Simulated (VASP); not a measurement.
# Y2In (P6_3/mmc) in VASP: single point with PBEsol

Aim: the single point of Y2In with PBEsol.

Everything below comes from runs of VASP 6.6.1. Logs are shortened: lines on timing, memory, paths and dates and some standing lists are left out, and cuts for length are marked.

## (1) The cell of the first run

The structure is hexagonal, space group P6_3/mmc (No. 194). Conventional cell: a = 5.328 Å, b = 5.328 Å, c = 6.649 Å, α = 90.00°, β = 90.00°, γ = 120.00°. Y (site symmetry -6m2) has 5 In at 3.08 to 3.32 Å and 6 Y at 3.50 Å within 4.0 Å. Within 4.4 Å of Y (site symmetry -3m) lie 8 Y at 3.32 to 3.50 Å and 6 In at 3.50 Å. Within 4.0 Å of In (site symmetry -6m2) lie 11 Y at 3.08 to 3.50 Å.

## (2) Single point, PBEsol

Input file INCAR:

```
PREC = Accurate ; ENCUT = 500
EDIFF = 1E-6 ; ISMEAR = 0
SIGMA = 0.1 ; LREAL = False
LASPH = True ; NELM = 120
ALGO = Normal ; ISIF = 2
LWAVE = False ; LCHARG = False
GGA = PS ; NBANDS = 44
GGA_COMPAT = False
```

Input file KPOINTS:

```
Automatic mesh
0
Gamma
  9 9 6
```

Input file POSCAR:

```
Y2In
1.0
    5.3282054050      0.0000000000      0.0000000000
   -2.6641027025      4.6143612373      0.0000000000
    0.0000000000      0.0000000000      6.6486465065
Y In
4 2
Direct
    0.3333333333      0.6666666667      0.7500000000
    0.6666666667      0.3333333333      0.2500000000
    0.0000000000      0.0000000000      0.0000000000
    0.0000000000      0.0000000000      0.5000000000
    0.3333333333      0.6666666667      0.2500000000
    0.6666666667      0.3333333333      0.7500000000
```

Potentials or basis: VASP PAW PBE potentials, release 64 (Y_sv, In_d).

Launch:

```bash
$ cat potpaw_PBE.64/Y_sv/POTCAR potpaw_PBE.64/In_d/POTCAR > POTCAR
$ mpirun -np 1 vasp_std > vasp.out
```

OUTCAR:

```text
PREC = Accurate
   ENCUT = 500
   EDIFF = 1E-6
   ISMEAR = 0
   LREAL = False
   LASPH = True
   NELM = 120
   ISIF = 2
   GGA = PS

 ion  position               nearest neighbor table
   1  0.333  0.667  0.750-   6 3.08   6 3.08   6 3.08   5 3.32   5 3.32   3 3.50   4 3.50   4 3.50
                             3 3.50   4 3.50   3 3.50
   2  0.667  0.333  0.250-   5 3.08   5 3.08   5 3.08   6 3.32   6 3.32   3 3.50   4 3.50   3 3.50
                             4 3.50   3 3.50   4 3.50
   3  0.000  0.000  0.000-   4 3.32   4 3.32   1 3.50   5 3.50   6 3.50   2 3.50   1 3.50   5 3.50
                             2 3.50   6 3.50   2 3.50   6 3.50   1 3.50   5 3.50
   4  0.000  0.000  0.500-   3 3.32   3 3.32   1 3.50   5 3.50   6 3.50   2 3.50   1 3.50   5 3.50
                             2 3.50   6 3.50   2 3.50   6 3.50   1 3.50   5 3.50
   5  0.333  0.667  0.250-   2 3.08   2 3.08   2 3.08   1 3.32   1 3.32   3 3.50   4 3.50   4 3.50
                             3 3.50   4 3.50   3 3.50
   6  0.667  0.333  0.750-   1 3.08   1 3.08   1 3.08   2 3.32   2 3.32   3 3.50   4 3.50   3 3.50
                             4 3.50   3 3.50   4 3.50

  LATTYP: Found a hexagonal cell.
 ALAT       =     5.3282054050
 C/A-ratio  =     1.2478209831

  Lattice vectors:

 A1 = (   5.3282054050,   0.0000000000,   0.0000000000)
 A2 = (  -2.6641027025,   4.6143612373,   0.0000000000)
 A3 = (   0.0000000000,   0.0000000000,   6.6486465065)

Analysis of symmetry for initial positions (statically):
=====================================================================
 Subroutine PRICEL returns:
 Original cell was already a primitive cell.

 Routine SETGRP: Setting up the symmetry group for a
 hexagonal supercell.

 Subroutine GETGRP returns: Found 24 space group operations
 (whereof 12 operations were pure point group operations)
 out of a pool of 24 trial point group operations.

The static configuration has the point symmetry D_3d.
 The point group associated with its full space group is D_6h.

Analysis of symmetry for dynamics (positions and initial velocities):
=====================================================================
 Subroutine PRICEL returns:
 Original cell was already a primitive cell.

 Routine SETGRP: Setting up the symmetry group for a
 hexagonal supercell.

 Subroutine GETGRP returns: Found 24 space group operations
 (whereof 12 operations were pure point group operations)
 out of a pool of 24 trial point group operations.

The dynamic configuration has the point symmetry D_3d.
 The point group associated with its full space group is D_6h.
[... 111 lines left out ...]
   IBRION =     -1    ionic relax: 0-MD 1-quasi-New 2-CG
   NFREE  =      0    steps in history (QN), initial steepest desc. (CG)
   ISIF   =      2    stress and relaxation
   ISYM   =      2    0-nonsym 1-usesym 2-fastsym
   POTIM  = 0.5000    time-step for ionic-motion
   TEBEG  =    0.0;   TEEND  =   0.0 temperature during run
   PSTRESS=    0.0 pullay stress
   NELECT =      70.0000    total number of electrons
   NUPDOWN=      -1.0000    fix difference up-down
   EMIN   =  10.00;   EMAX   =-10.00  energy-range for DOS
   EFERMI =   0.00;   METHOD = LEGACY
   ISMEAR =     0;   SIGMA  =   0.10  broadening in eV -4-tet -1-fermi 0-gaus
   EFERMI_NEDOS =   21; number of points for ismear=-14 and -15
   IALGO  =     38    algorithm
   IMIX   =      4    mixing-type and parameters
     AMIX     =   0.40;   BMIX     =  1.00
     AMIX_MAG =   1.60;   BMIX_MAG =  1.00
  volume/ion in A,a.u.               =      27.24       183.85
  Fermi-wavevector in a.u.,A,eV,Ry     =   1.233954  2.331835 20.716803  1.522642
  Thomas-Fermi vector in A             =   2.368663
   LORBIT       =      0    0 simple, 1 ext, 2 COOP (PROOUT), +10 PAW based schemes
   GGA     = PS    functional components
   LHFCALC =     F    Hartree Fock is set to
   AEXX    =    0.0000 exact exchange contribution
   IVDW    =     0    specifies the selected vdW correction
   LEPSILON=     F    determine dielectric tensor
   LRPA    =     F    only Hartree local field effects (RPA)
 non-spin polarized calculation
 Gauss-broadening in eV      SIGMA  =   0.10
  energy-cutoff  :      500.00
  volume of cell :      163.47
 maximum number of plane-waves:      4177
 NGX is ok and might be reduce to    40
   NGX = 19   NGY = 19   NGZ = 25

 number of electron      70.0000000 magnetization

 Free energy of the ion-electron system (eV)
  ---------------------------------------------------
  ext. energy  EPLUGINS =         0.00000000
  ---------------------------------------------------
  free energy    TOTEN  =       -35.86584276 eV

  energy without entropy =      -35.82099619  energy(sigma->0) =      -35.84341947

 E-fermi :   4.9784     XC(G=0): -10.2717

 val. band max:        4.9765953337   @ k =   0.2222  -0.0000   0.0000
 cond. band min:       4.9828475662   @ k =   0.1111  -0.0000   0.3333
 fundamental gap:      0.0062522325
 Fermi energy:         4.9783548093

 k-point     1 :       0.0000    0.0000    0.0000
  band No.  band energies     occupation
      1     -37.7429      2.00000
      2     -37.6787      2.00000
      3     -37.6557      2.00000
      4     -37.6484      2.00000
      5     -18.0117      2.00000
      6     -17.9367      2.00000
[... 1117 lines left out ...]
     43       7.5915      0.00000
     44       7.5958      0.00000

 [... further k-points ...]

------------------------ aborting loop because EDIFF is reached ----------------------------------------

  FORCE on cell =-STRESS in cart. coord.  units (eV):
  Direction    XX          YY          ZZ          XY          YZ          ZX
  --------------------------------------------------------------------------------------
  -------------------------------------------------------------------------------------
  Total       -0.0660344     -0.0660344     -0.0904232      0.0000000      0.0000000      0.0000000
  in kB       -0.6472243     -0.6472243     -0.8862667      0.0000000      0.0000000      0.0000000
  external PRESSURE =      -0.7269051 kB  Pullay stress =       0.0000000 kB

 VOLUME and BASIS-vectors are now :
 -----------------------------------------------------------------------------
  energy-cutoff  :      500.00
  volume of cell :      163.47
      direct lattice vectors                 reciprocal lattice vectors
     5.328205405  0.000000000  0.000000000     0.187680452  0.108357360  0.000000000
    -2.664102703  4.614361237  0.000000000     0.000000000  0.216714719  0.000000000
     0.000000000  0.000000000  6.648646507     0.000000000  0.000000000  0.150406553

 POSITION                                       TOTAL-FORCE (eV/Angst)
 -----------------------------------------------------------------------------------
     -0.00000      3.07624      4.98648         0.000000      0.000000     -0.000000
      2.66410      1.53812      1.66216        -0.000000      0.000000     -0.000000
      0.00000      0.00000      0.00000         0.000000      0.000000     -0.000000
      0.00000      0.00000      3.32432         0.000000      0.000000     -0.000000
     -0.00000      3.07624      1.66216        -0.000000      0.000000      0.000000
      2.66410      1.53812      4.98648        -0.000000     -0.000000      0.000000
 -----------------------------------------------------------------------------------
    total drift:                               -0.000000      0.000000     -0.000000

  FREE ENERGIE OF THE ION-ELECTRON SYSTEM (eV)
  ---------------------------------------------------
  free  energy   TOTEN  =       -35.8658427552 eV

  energy  without entropy=      -35.8209961919  energy(sigma->0) =      -35.84341947
```

OSZICAR:

```text
N       E                     dE             d eps       ncg     rms          rms(c)
DAV:   1     0.646739718157E+03    0.64674E+03   -0.32515E+04  4224   0.173E+03
DAV:   2     0.346447625657E+02   -0.61209E+03   -0.59748E+03  4268   0.469E+02
DAV:   3    -0.301372350937E+02   -0.64782E+02   -0.62941E+02  5868   0.144E+02
DAV:   4    -0.374448199501E+02   -0.73076E+01   -0.71927E+01  6784   0.356E+01
DAV:   5    -0.377471350228E+02   -0.30232E+00   -0.30171E+00  6776   0.706E+00    0.518E+01
DAV:   6    -0.361141088284E+02    0.16330E+01   -0.28769E+00  4780   0.735E+00    0.345E+01
DAV:   7    -0.359926551904E+02    0.12145E+00   -0.43956E+00  5548   0.967E+00    0.402E+00
DAV:   8    -0.358631637501E+02    0.12949E+00   -0.11278E+00  4996   0.463E+00    0.122E+00
DAV:   9    -0.358667024944E+02   -0.35387E-02   -0.60682E-02  6084   0.118E+00    0.692E-01
DAV:  10    -0.358658661837E+02    0.83631E-03   -0.41341E-03  5620   0.467E-01    0.279E-01
DAV:  11    -0.358658575082E+02    0.86755E-05   -0.13828E-03  5960   0.191E-01    0.943E-02
DAV:  12    -0.358658396275E+02    0.17881E-04   -0.19178E-04  6356   0.940E-02    0.395E-02
DAV:  13    -0.358658427337E+02   -0.31063E-05   -0.43079E-05  5616   0.293E-02    0.209E-02
DAV:  14    -0.358658427552E+02   -0.21515E-07   -0.40801E-06  4424   0.181E-02
   1 F= -.35865843E+02 E0= -.35843419E+02  d E =-.448466E-01
```

Wall time 8.2 min (1 thread of AMD EPYC 7R13, shared host); peak memory 0.45 GiB.

What came out:

```
Free energy            : -35.8658 eV
Pressure               : -0.1 GPa
Band gap on the k mesh : zero (bands 35 and 36 overlap by 0.83 eV)
```

Levels at points of the mesh, in eV from the Fermi level:
```
           k point  band 33  band 34  band 35  band 36  band 37  band 38
(0.00, 0.00, 0.00)    -0.74    -0.74    -0.37    -0.37    -0.01    -0.01
(0.00, 0.00, 0.50)    -1.35    -1.35     0.10     0.10     0.10     0.10
```

Caveat: the PAW data sets were made with another functional, which shifts forces and pressure a little; spin-orbit coupling is left out, which moves the levels of the heavy elements.
